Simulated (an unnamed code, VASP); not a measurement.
# Cross-check of SnO2 (Cassiterite) between VASP and the unnamed code, part 2 of 2

Aim: how closely do two programs agree when they are given the same cell, functional and k mesh? The cell is taken from a series of runs on this material, whose earlier steps may have relaxed, scaled, displaced or heated it; both programs get it as it stands.

VASP 6.6.1 and the unnamed code.

So far: The starting structure; VASP: G0W0 gap, PBE.

## Step 3: unnamed code: G0W0 gap, PBE

Level of this step: the unnamed code beside VASP: G0W0 on Kohn-Sham DFT, plane waves, PBE (unnamed code).

The unnamed code runs on its default PAW (the set named soft_2) files.

The same cell, functional and mesh now go to the unnamed code, which takes its cutoff from its data sets.

input.yaml

```yaml
crystal:
  lattice:
    - [4.64324, 0.0, 0.0]
    - [0.0, 4.64324, 0.0]
    - [0.0, 0.0, 3.12277]
  atoms:
    - { symbol: Sn, position: [0.0, 0.0, 0.0] }
    - { symbol: Sn, position: [0.5, 0.5, 0.5] }
    - { symbol: O, position: [0.3042738483, 0.3042738483, 0.0] }
    - { symbol: O, position: [0.1957261517, 0.8042738483, 0.5] }
    - { symbol: O, position: [0.6957261517, 0.6957261517, 0.0] }
    - { symbol: O, position: [0.8042738483, 0.1957261517, 0.5] }
kpoints:
  mp_grid: { grid: [4, 4, 4] }
hamiltonian:
  xc: pbe
scf:
  occupations: { method: fixed }
gw:
  n_empty_bands: 269
  ecut_chi: 140
  qp_bands: [v2, c2]
  qp_kpoints: band_edges
  screening: { model: contour_deformation }
```

Started as:

```bash
> dft run input.yaml --threads 3 --pin off --max-ram 92160MiB --backend cuda --devices 1 --max-vram 13GiB --events-out ev --progress --plain --runs-dir out
```

Numbers of over 12 decimals in the logs are rounded to 6 here.

The log of the run:

```text
GPUs: using 1 of 1 available (devices: 1).
Engine: dft, x86_64-unknown-linux-gnu
Pseudopotentials: kind: paw
Pseudopotential: Sn, paw, valence charge 14, recommended cutoff 420 eV (normal), Sn.paw
Pseudopotential: O, paw, valence charge 6, recommended cutoff 420 eV (normal), O.paw
Functional definition: PBE
  parameter kappa = 0.804
  parameter beta = 0.066725
  exchange = pbe_x(kappa = kappa, mu = beta*pi^2/3)
  correlation = pbe_c(beta = beta)
device memory: the entry about to start is reckoned to put 0.8 GiB on a device that reports 59.9 GiB free (of which the cap on the GPU budget leaves the run 13.0 GiB)
GPU FFT provider: cuFFT
GPU libraries: cuBLAS 13.8.2, cuFFT 12.4.0, cuSOLVER 12.3.4
Crystal: 6 atoms, lattice volume = 67.326 Å³
Basis set: ecut = 420 eV, 1283 PW (Γ)
Bands: 32, of which v1, the nominal top of the filled ones, is band 26 counted from 1 (25 counted from 0)
Symmetry: 16 space group operations
Space group: P42/mnm (ITA 136), of the structure as read, at distance tolerance 4.1e-5 Å
k-points: 18 of 64
Non-local potential: Sn, projectors of the file, l = 0: 2, l = 1: 2, l = 2: 2, l = 3: 2
Non-local potential: O, projectors of the file, l = 0: 2, l = 1: 2, l = 2: 1
PAW form: soft (Blöchl's): semilocal exchange-correlation on the pseudo side does not see the compensation charge
PAW one-centre angular grid: Sn, 590 points (default); XC on 64 Gauss nodes
PAW one-centre angular grid: O, 110 points (default); XC on 64 Gauss nodes
Initial density: superposition of atomic densities (neutral atoms: chi_scale 0, normalization atom), corrected by the library's trained network
Initial wavefunctions: pseudopotential atomic-orbital guess
GPU buffer pool allocated for 24576 grid points (all kernels)
GPU transforms: local potential and band sums: pruned to the plane-wave sphere, on 32×32×24
Functional: x = pbe(κ = 0.804, μ = 0.219515), c = pbe(β = 0.066725)
SCF iter   1: F=—  HF=-14317.355955 eV  |F-HF|=—  |Δ(HF+E_count)|=         —  Δρ=1.16e-3  dr2=2.35e-4  ethr=1.77e-3  ⟨swp⟩=4.0  Hψ=2232  notcnv=0  defer=71
preconditioner: auto → Resta (q_TF=auto, 2.613 Å⁻¹)  ε∞=3.6  [insulator: Δε(μ)=1.951 eV  Ē_g=20.361 eV  n_scr=18 (ndim 8)  ℏωp=32.6 eV  f_vac=0.013  ε∞_Penn≈3.6]
SCF iter   2: F=—  HF=-14317.357602 eV  |F-HF|=—  |Δ(HF+E_count)|=   1.65e-3  Δρ=6.80e-4  dr2=8.41e-5  ethr=4.52e-7  ⟨swp⟩=2.8  Hψ=1264  notcnv=0  defer=71
SCF iter   3: F=—  HF=-14317.357910 eV  |F-HF|=—  |Δ(HF+E_count)|=   3.08e-4  Δρ=2.33e-4  dr2=2.59e-5  ethr=1.62e-7  ⟨swp⟩=2.1  Hψ=837  notcnv=0  defer=71
SCF iter   4: F=—  HF=-14317.357918 eV  |F-HF|=—  |Δ(HF+E_count)|=   7.76e-6  Δρ=5.63e-5  dr2=1.83e-6  ethr=4.98e-8  ⟨swp⟩=2.0  Hψ=747  notcnv=0  defer=71
SCF iter   5: F=—  HF=-14317.357919 eV  |F-HF|=—  |Δ(HF+E_count)|=   3.99e-7  Δρ=2.10e-5  dr2=1.97e-7  ethr=3.51e-9  ⟨swp⟩=2.9  Hψ=1107  notcnv=0  defer=71
SCF iter   6: F=-14317.357919 eV  HF=-14317.357919 eV  |F-HF|=5.90e-9  |Δ(HF+E_count)|=   2.67e-7  Δρ=4.77e-6  dr2=1.35e-8  ethr=1.92e-10  ⟨swp⟩=8.5  Hψ=2239  notcnv=0
SCF 1 converged in 6 iterations: F = -14317.357919 eV  dr2 = 1.35e-8
  greatest PAW one-centre occupation: 0.997 electrons in one spin orbital (limit 2), on the Sn atom at site 1 (counted from 0), in its partial waves of l = 2
device memory: the entry about to start is reckoned to put 0.9 GiB (of the 0.9 GiB reckoned in all, the device holds 0.1 GiB already) on a device that reports 58.0 GiB free (of which the cap on the GPU budget leaves the run 12.9 GiB)
NSCF: frozen V_eff on 18 k-points, pencils in batches of 32, up to order 128
the band table was solved once the SCF had ended and its energy, with any forces and stress, was formed, with the checks that follow a solve (2285 applications of the Hamiltonian). They found nothing against the state; the energy, forces and stress were not computed again (output.eigenvalues in the input reference)
device memory: the entry about to start is reckoned to put 4.1 GiB on a device that reports 55.1 GiB free (of which the cap on the GPU budget leaves the run 13.0 GiB)
NSCF: frozen V_eff on 18 k-points
G₀W₀ screening: q 1/18
[... further progress lines ...]
SCF converged after 6 iterations
Free energy (F): -14317.357919 eV
Harris-Foulkes:  -14317.357919 eV  (|F-HF|=5.90e-9)
Internal energy: -14317.357919 eV  (E = F + TS)
E sigma→0 (E₀):  -14317.357919 eV
Fermi energy:    10.474942 eV
--- Per-component energies (eV) ---
  E_band       = -66.903325
  E_kinetic    = 1093.960659
  E_local      = -2735.602890  (includes V_loc(G=0)·N_el)
  E_nonlocal   = 136.264127
  E_hartree    = 1450.175582
  E_xc         = -1056.983192
  E_vxc        = -566.887665  (∫ρ·V_xc dr)
  E_paw        = -8932.823748  (= ΣΔE_a)
  E_vpaw       = -894.996942  (= ΣTr[D̂ρ^β])
  E_aug_tail   = 0.009877  (compensation charges beyond the density's cutoff)
  E_ewald      = -4272.358332
  E_smearing   = -0.000000  (= −TS)
  E_closure    = 0.000000  (closes the sum)
  Σ components = -14317.357919   (vs F -14317.357919, Δ=0.00e0)
--- Band table (eV; the first three rows and the last of 18) ---
  k-point 0: bands = [... 22 lower, 9.2804, 9.6350, 9.6350, 10.4749, 12.4285, 17.1484, 17.1484, 17.3122, ... 2 higher]
  k-point 1: bands = [... 22 lower, 8.0463, 9.5770, 9.5770, 9.9121, 14.9467, 18.1847, 19.3421, 19.3421, ... 2 higher]
  k-point 2: bands = [... 22 lower, 8.6428, 8.6428, 9.1330, 9.1330, 17.4004, 17.4004, 20.6810, 20.6810, ... 2 higher]
  k-point 17: bands = [... 22 lower, 9.4744, 9.4744, 9.5626, 9.5626, 15.8931, 15.8931, 19.7566, 19.7566, ... 2 higher]
--- G₀W₀: contour deformation, 6 samples at zero and on the imaginary axis and 2 off it, 64 q-points, 269 empty bands' worth ---
  eigenvalues of the whole cell's RPA ε∞ on this k-mesh (on a slab, of 1 + 4πα/V) = 4.0081, 4.0081, 4.3984; static W/v taken at q = 0 is 0.238262
  bands read: the sum over 295 bands ends inside a degenerate multiplet in 11 slots, whose members it reads at an even weight; the widest, k=2: bands 295 to 296 (counted from 1) at 1/2 each
  gw.qp_kpoints: band_edges: 7 of 18 stored k-points solved, in 1 pass; an edge of the gap read off the rows below is read off those points alone
    valence top: of the k-points left out ik 9 came nearest to being solved in a further pass, in band 26 (counted from 1, as in the quasiparticle table): it holds the edge there only if its correction is more favourable than any solved in that band by at least 0.412 eV; those differ by 0.284 eV
    conduction bottom: of the k-points left out ik 9 came nearest to being solved in a further pass, in band 27 (counted from 1, as in the quasiparticle table): it holds the edge there only if its correction is more favourable than any solved in that band by at least 2.058 eV; those differ by 0.628 eV
    ik  band        ε_KS         Σx   Σc(E_QP)       V_xc       Z   E_QP_lin       E_QP  E_QP is
     0    25      9.6350   -26.6405     4.8366   -20.8961  0.7669     8.7159     8.7272  root
     0    26     10.4749   -27.3005     5.0963   -21.2630  0.7676     9.5219     9.5338  root
     0    27     12.4285   -14.4334    -3.6800   -18.8818  0.8332    13.2005    13.1968  root
     0    28     17.1484    -8.4388    -4.5097   -13.6353  0.8386    17.8395    17.8351  root
     2    25      9.1330   -26.4785     5.2758   -20.0895  0.7604     7.9990     8.0198  root
     2    26      9.1330   -26.4785     5.2758   -20.0895  0.7604     7.9990     8.0198  root
     2    27     17.4004   -14.6656    -4.8308   -20.8850  0.8028    18.8133    18.7890  root
     2    28     17.4004   -14.6656    -4.8308   -20.8850  0.8028    18.8133    18.7890  root
     3    25      9.6885   -26.7456     4.8483   -20.9817  0.7673     8.7614     8.7729  root
     3    26     10.1668   -26.8388     5.0412   -20.8223  0.7673     9.1783     9.1916  root
     3    27     13.6791   -15.3554    -3.5131   -19.7501  0.8219    14.5661    14.5607  root
     3    28     16.8130   -12.3609    -4.5107   -17.8947  0.8177    17.8474    17.8360  root
     6    25      9.8186   -26.8100     4.8959   -20.9666  0.7678     8.8587     8.8711  root
     6    26      9.8186   -26.8100     4.8959   -20.9666  0.7678     8.8587     8.8711  root
     6    27     15.5996   -14.6755    -4.0852   -19.8369  0.8135    16.6873    16.6757  root
     6    28     15.5996   -14.6755    -4.0852   -19.8369  0.8135    16.6873    16.6757  root
     8    25      9.8330   -27.6425     4.3379   -22.4751  0.7772     8.9954     9.0035  root
     8    26      9.8330   -27.6425     4.3379   -22.4751  0.7772     8.9954     9.0035  root
     8    27     17.6995   -14.7916    -4.8870   -21.0746  0.7998    19.1213    19.0955  root
     8    28     17.6995   -14.7916    -4.8870   -21.0746  0.7998    19.1213    19.0955  root
    13    25      9.6994   -26.8383     4.9987   -20.8504  0.7663     8.6961     8.7102  root
    13    26      9.6994   -26.8383     4.9987   -20.8504  0.7663     8.6961     8.7102  root
    13    27     16.5205   -14.4755    -4.5131   -20.2121  0.8109    17.7604    17.7439  root
    13    28     16.5205   -14.4755    -4.5131   -20.2121  0.8109    17.7604    17.7439  root
    17    25      9.5626   -26.7707     5.2812   -20.4307  0.7620     8.4866     8.5038  root
    17    26      9.5626   -26.7707     5.2812   -20.4307  0.7620     8.4866     8.5038  root
    17    27     15.8931   -13.1607    -4.4287   -18.6640  0.8259    16.9778    16.9676  root
    17    28     15.8931   -13.1607    -4.4287   -18.6640  0.8259    16.9778    16.9676  root
```

Elapsed: 25 s, on 1 × NVIDIA H100 80GB HBM3 (shared by up to 6 runs) with 3 threads of AMD EPYC 7R13 (Zen 3), shared host; peak memory 1.3 GiB.

In the SCF lines HF is the Harris–Foulkes energy and dr2 the Hartree energy of the density residual, in eV; the loop may stop once dr2 is under the threshold and the program's other checks hold. Hψ counts applications of the Hamiltonian.

## Step 4: Side by side

Known differences besides the potentials themselves: fixed occupations in the unnamed code, narrow Gaussian smearing in VASP; the cutoff is 420 eV in the unnamed code and 440 eV in VASP; VASP leaves aspherical gradient terms in its spheres out (LASPH is not set), the unnamed code keeps them; the unnamed code integrates over frequency by contour deformation, VASP on a grid of NOMEGA points; the unnamed code's G0W0 levels solve the quasiparticle equation, VASP's are linearised. Total energies have different zeros and are not compared.

Both answers:

| quantity | unnamed code | VASP | difference |
| --- | --- | --- | --- |
| G0W0 gap on the mesh (eV) | 3.66 | 3.62 | +0.05 |
| Kohn-Sham gap under it (eV) | 1.95 | 1.92 | +0.03 |

## Step 5: Results

```yaml
difference_in_g0w0_gap_on_the_mesh_g0w0_gap_pbe: 0.046 eV
```

In words: The difference in G0W0 gap on the mesh is 0.046 eV (G0W0 gap, PBE). Such differences can come from data sets, numerical settings and the points named under the comparisons, not from the functional's error against experiment.

[Lines on the potential files, build, host, timing and source positions are cut from VASP's logs without a mark.]

[Logs are printed without paths, hosts, clocks, repeated set-up lines and the standing remarks that a program may print on its own settings, such as how far it seeks lower states.]

[Hosts, paths, dates, database ids (printed as entryN), source tags and the programs' standing remarks are cut or masked in the printed files.]

[VASP runs that did not converge can be left out without a line of their own.]
